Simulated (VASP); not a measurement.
# CaSe (Fm-3m) in VASP: vibrations by perturbation theory with PBE

Aim: the vibrations by perturbation theory of CaSe with PBE.

Everything below comes from runs of VASP 6.6.1. Logs are shortened: lines on timing, memory, paths and dates and some standing lists are left out, and cuts for length are marked.

## Step 1: The cell of the first run

Symmetry: Fm-3m, No. 225, cubic system. The conventional cell has a = 5.912 Å, b = 5.912 Å, c = 5.912 Å, α = 90.00°, β = 90.00°, γ = 90.00°. Ca (site symmetry m-3m) has 6 Se at 2.96 Å within 3.9 Å. Within 3.9 Å of Se (site symmetry m-3m) lie 6 Ca at 2.96 Å.

## Step 2: Vibrations by perturbation theory, PBE

File INCAR:

```
PREC = Accurate ; ENCUT = 520
EDIFF = 1E-8 ; ISMEAR = 0
SIGMA = 0.01 ; LREAL = F
LASPH = T ; NELM = 60
ALGO = Normal ; ISIF = 2
LWAVE = F ; LCHARG = F
GGA = PE ; NBANDS = 15
IBRION = 8 ; NSW = 1
LEPSILON = T
```

File KPOINTS:

```
Automatic mesh
0
Gamma
  8 8 8
```

File POSCAR:

```
CaSe
1.0
    0.0000000000      2.9560000000      2.9560000000
    2.9560000000      0.0000000000      2.9560000000
    2.9560000000      2.9560000000      0.0000000000
Ca Se
1 1
Direct
    0.0000000000      0.0000000000      0.0000000000
    0.5000000000      0.5000000000      0.5000000000
```

Potentials or basis: VASP PAW PBE potentials, release 64 (Ca_sv, Se).

Command:

```bash
$ cat potpaw_PBE.64/Ca_sv/POTCAR potpaw_PBE.64/Se/POTCAR > POTCAR
$ mpirun -np 1 vasp_std > vasp.out
```

OUTCAR:

```text
PREC = Accurate
   ENCUT = 520
   EDIFF = 1E-8
   ISMEAR = 0
   LREAL = F
   LASPH = T
   NELM = 60
   ISIF = 2
   GGA = PE
   IBRION = 8
   NSW = 1
   LEPSILON = T

 ion  position               nearest neighbor table
   1  0.000  0.000  0.000-   2 2.96   2 2.96   2 2.96   2 2.96   2 2.96   2 2.96
   2  0.500  0.500  0.500-   1 2.96   1 2.96   1 2.96   1 2.96   1 2.96   1 2.96

  LATTYP: Found a face centered cubic cell.
 ALAT       =     5.9120000000

  Lattice vectors:

 A1 = (   0.0000000000,   2.9560000000,   2.9560000000)
 A2 = (   2.9560000000,   0.0000000000,   2.9560000000)
 A3 = (   2.9560000000,   2.9560000000,   0.0000000000)

Analysis of symmetry for initial positions (statically):
=====================================================================
 Subroutine PRICEL returns:
 Original cell was already a primitive cell.

 Routine SETGRP: Setting up the symmetry group for a
 face centered cubic supercell.

 Subroutine GETGRP returns: Found 48 space group operations
 (whereof 48 operations were pure point group operations)
 out of a pool of 48 trial point group operations.

The static configuration has the point symmetry O_h .

Analysis of symmetry for dynamics (positions and initial velocities):
=====================================================================
 Subroutine PRICEL returns:
 Original cell was already a primitive cell.

 Routine SETGRP: Setting up the symmetry group for a
 face centered cubic supercell.

 Subroutine GETGRP returns: Found 48 space group operations
 (whereof 48 operations were pure point group operations)
 out of a pool of 48 trial point group operations.

The dynamic configuration has the point symmetry O_h .

 Subroutine INISYM returns: Found 48 space group operations
 (whereof 48 operations are pure point group operations),
 and found     1 'primitive' translations

----------------------------------------------------------------------------------------

                                     Primitive cell

  volume of cell :      51.6587

  direct lattice vectors                    reciprocal lattice vectors
     0.000000000  2.956000000  2.956000000    -0.169147497  0.169147497  0.169147497
     2.956000000  0.000000000  2.956000000     0.169147497 -0.169147497  0.169147497
     2.956000000  2.956000000  0.000000000     0.169147497  0.169147497 -0.169147497

  length of vectors
     4.180415290  4.180415290  4.180415290     0.292972058  0.292972058  0.292972058

  position of ions in fractional coordinates (direct lattice)
     0.000000000  0.000000000  0.000000000
     0.500000000  0.500000000  0.500000000

  ion indices of the primitive-cell ions
   primitive index   ion index
                 1           1
                 2           2

----------------------------------------------------------------------------------------

 KPOINTS: Automatic mesh

Automatic generation of k-mesh.
 Grid dimensions read from file:
 generate k-points for:    8    8    8

 Generating k-lattice:

  Cartesian coordinates                     Fractional coordinates (reciprocal lattice)
    -0.021143437  0.021143437  0.021143437     0.125000000  0.000000000  0.000000000
     0.021143437 -0.021143437  0.021143437     0.000000000  0.125000000  0.000000000
     0.021143437  0.021143437 -0.021143437     0.000000000  0.000000000  0.125000000

  Length of vectors
     0.036621507  0.036621507  0.036621507

  Shift w.r.t. Gamma in fractional coordinates (k-lattice)
     0.000000000  0.000000000  0.000000000

 Subroutine IBZKPT returns following result:
 ===========================================

 Found     29 irreducible k-points:

 Following reciprocal coordinates:
            Coordinates               Weight
  0.000000  0.000000  0.000000      1.000000
  0.125000  0.000000  0.000000      8.000000
  0.250000  0.000000  0.000000      8.000000
  0.375000  0.000000  0.000000      8.000000
  0.500000  0.000000  0.000000      4.000000
  0.125000  0.125000  0.000000      6.000000
[... 534 lines left out ...]
     2.956000000  0.000000000  2.956000000     0.169147497 -0.169147497  0.169147497
     2.956000000  2.956000000  0.000000000     0.169147497  0.169147497 -0.169147497

 POSITION                                       TOTAL-FORCE (eV/Angst)
 -----------------------------------------------------------------------------------
      0.00000      0.00000      0.00000        -0.000000      0.000000     -0.000000
      2.95600      2.95600      2.95600         0.000000     -0.000000      0.000000
 -----------------------------------------------------------------------------------
    total drift:                                0.000000     -0.000000     -0.000000

  FREE ENERGIE OF THE ION-ELECTRON SYSTEM (eV)
  ---------------------------------------------------
  free  energy   TOTEN  =        -9.4799809151 eV

  energy  without entropy=       -9.4799809151  energy(sigma->0) =       -9.47998092

 HEAD OF MICROSCOPIC STATIC DIELECTRIC TENSOR (INDEPENDENT PARTICLE, excluding Hartree and local field effects)
 ------------------------------------------------------
           6.152579     0.000000    -0.000000
           0.000000     6.152579    -0.000000
          -0.000000     0.000000     6.152579
 ------------------------------------------------------

 Free energy of the ion-electron system (eV)
  ---------------------------------------------------
  ---------------------------------------------------
  free energy    TOTEN  =        -0.75509052 eV

  energy without entropy =       -0.75509052

------------------------ aborting loop because EDIFF is reached ----------------------------------------

--------------------------------------- Ionic step        2  -------------------------------------------

------------------------ aborting loop because EDIFF is reached ----------------------------------------

--------------------------------------- Ionic step        3  -------------------------------------------

------------------------ aborting loop because EDIFF is reached ----------------------------------------

 PIEZOELECTRIC TENSOR FIELD DIRECTION 3  (e Angst)
 -----------------------------------------------------------------------------
     0.00017  0.00000 -0.00000           (  0.00001  0.00000 -0.00000)
     0.00000  0.00017 -0.00000           (  0.00000  0.00001  0.00000)
    -0.00000  0.00000 -0.00255           ( -0.00000  0.00000  0.00003)

 PIEZOELECTRIC TENSOR FIELD DIRECTION 3  (C/m^2)
 -----------------------------------------------------------------------------
     0.00005  0.00000 -0.00000
     0.00000  0.00005 -0.00000
    -0.00000  0.00000 -0.00079

--------------------------------------- Ionic step        4  -------------------------------------------

------------------------ aborting loop because EDIFF is reached ----------------------------------------

[... ionic steps 5 to 6 ...]

--------------------------------------- Ionic step        7  -------------------------------------------

 Free energy of the ion-electron system (eV)
  ---------------------------------------------------
  ---------------------------------------------------
  free energy    TOTEN  =        -0.08658324 eV

  energy without entropy =       -0.08658324

------------------------ aborting loop because EDIFF is reached ----------------------------------------

 INTERNAL STRAIN TENSOR  FOR ION    2  DIRECTION 1   (eV/Angst):
 -----------------------------------------------------------------------------
    -0.00554  0.00000  0.00000
    -0.00000  0.00343  0.00000
     0.00000  0.00000  0.00343

 MACROSCOPIC STATIC DIELECTRIC TENSOR (including local field effects in DFT)
 ------------------------------------------------------
           5.702383     0.000000    -0.000000
           0.000000     5.702383    -0.000000
           0.000000     0.000000     5.702383
 ------------------------------------------------------

 PIEZOELECTRIC TENSOR (including local field effects)  for field in x, y, z        (e  Angst)
          XX          YY          ZZ          XY          YZ          ZX
  --------------------------------------------------------------------------------
  x     0.00000     0.00000     0.00000     0.00000     0.00000     0.00000
  y     0.00000     0.00000     0.00000     0.00000     0.00000     0.00000
  z     0.00000     0.00000     0.00000     0.00000     0.00000     0.00000

 PIEZOELECTRIC TENSOR (including local field effects)  for field in x, y, z        (C/m^2)
          XX          YY          ZZ          XY          YZ          ZX
  --------------------------------------------------------------------------------
  x     0.00000     0.00000     0.00000     0.00000     0.00000     0.00000
  y     0.00000     0.00000     0.00000     0.00000     0.00000     0.00000
  z     0.00000     0.00000     0.00000     0.00000     0.00000     0.00000

 BORN EFFECTIVE CHARGES (including local field effects) (in |e|, cummulative output)
 ---------------------------------------------------------------------------------
 ion    1
    1     2.37054     0.00000     0.00000
    2     0.00000     2.37054     0.00000
    3     0.00000     0.00000     2.37054
 ion    2
    1    -2.37054     0.00000     0.00000
    2     0.00000    -2.37054     0.00000
    3     0.00000     0.00000    -2.37054

 INTERNAL STRAIN TENSOR FOR ION    2 for displacements in x,y,z  (eV/Angst):
          X           Y           Z          XY          YZ          ZX
  --------------------------------------------------------------------------------
  x     0.00000     0.00000     0.00000     0.00000     0.00000     0.00000
  y     0.00000     0.00000     0.00000     0.00000     0.00000     0.00000
  z     0.00000     0.00000     0.00000     0.00000     0.00000     0.00000

 SECOND DERIVATIVES (NOT SYMMETRIZED)
 ------------------------------------
               1X          1Y          1Z          2X          2Y          2Z
  1X    -3.151792    0.000000    0.000000    3.151792    0.000000    0.000000
  1Y     0.000000   -3.151792    0.000000    0.000000    3.151792    0.000000
  1Z     0.000000    0.000000   -3.151792    0.000000    0.000000    3.151792
  2X     3.150724    0.000000    0.000000   -3.150724    0.000000    0.000000
  2Y     0.000000    3.150724    0.000000    0.000000   -3.150724    0.000000
  2Z     0.000000    0.000000    3.150724    0.000000    0.000000   -3.150724

 Eigenvectors and eigenvalues of the dynamical matrix
 ----------------------------------------------------

   1 f  =    5.382586 THz    33.819783 2PiTHz  179.543732 cm-1    22.260576 meV
             X         Y         Z           dx          dy          dz
      0.000000  0.000000  0.000000     0.691339    0.430632    0.000000
      2.956000  2.956000  2.956000    -0.492455   -0.306749    0.000000
[... 21 lines left out ...]
   6 f/i=    0.000431 THz     0.002709 2PiTHz    0.014379 cm-1     0.001783 meV
             X         Y         Z           dx          dy          dz
      0.000000  0.000000  0.000000     0.579840    0.017993    0.008296
      2.956000  2.956000  2.956000     0.814014    0.025259    0.011647

--------------------------------------------------------------------------------------------------------

 MACROSCOPIC STATIC DIELECTRIC TENSOR IONIC CONTRIBUTION
 ------------------------------------------------------
           6.246464     0.000000     0.000000
          -0.000000     6.246464    -0.000000
           0.000000    -0.000000     6.246464
 ------------------------------------------------------

 ELASTIC MODULI CONTR FROM IONIC RELAXATION (kBar)
 Direction    XX          YY          ZZ          XY          YZ          ZX
 --------------------------------------------------------------------------------
 XX           0.0000      0.0000      0.0000      0.0000      0.0000      0.0000
 YY           0.0000      0.0000      0.0000      0.0000      0.0000      0.0000
 ZZ           0.0000      0.0000      0.0000      0.0000      0.0000      0.0000
 XY           0.0000      0.0000      0.0000      0.0000      0.0000      0.0000
 YZ           0.0000      0.0000      0.0000      0.0000      0.0000      0.0000
 ZX           0.0000      0.0000      0.0000      0.0000      0.0000      0.0000
 --------------------------------------------------------------------------------

 PIEZOELECTRIC TENSOR IONIC CONTR  for field in x, y, z        (C/m^2)
          XX          YY          ZZ          XY          YZ          ZX
  --------------------------------------------------------------------------------
  x     0.00000     0.00000     0.00000     0.00000     0.00000     0.00000
  y     0.00000     0.00000     0.00000     0.00000     0.00000     0.00000
  z     0.00000     0.00000     0.00000     0.00000     0.00000     0.00000
```

Run time: 5.6 min. Hardware: 1 thread of Intel Xeon Platinum 8488C (Sapphire Rapids), shared host; peak memory 0.29 GiB.

Results:

```
Electronic dielectric tensor (diagonal)                 : 5.70
Born charges (mean of the diagonal)                     : Ca +2.37; Se -2.37 e
Highest phonon frequency at Γ, LO-TO splitting left out : 180 cm⁻¹
```

Phonon frequencies in cm⁻¹ (negative: imaginary):
```csv
q point,frequencies
"(0.000, 0.000, 0.000)",0 0 0 180 180 180
```

Electronic dielectric tensor:
```
5.70 0.00 0.00
0.00 5.70 0.00
0.00 0.00 5.70
```

Born effective charge tensors (e):
atom 1, Ca
```
2.37 0.00 0.00
0.00 2.37 0.00
0.00 0.00 2.37
```
atom 2, Se
```
-2.37  0.00  0.00
 0.00 -2.37  0.00
 0.00  0.00 -2.37
```

Caveat: the cell stands under pressure, which shifts response properties.
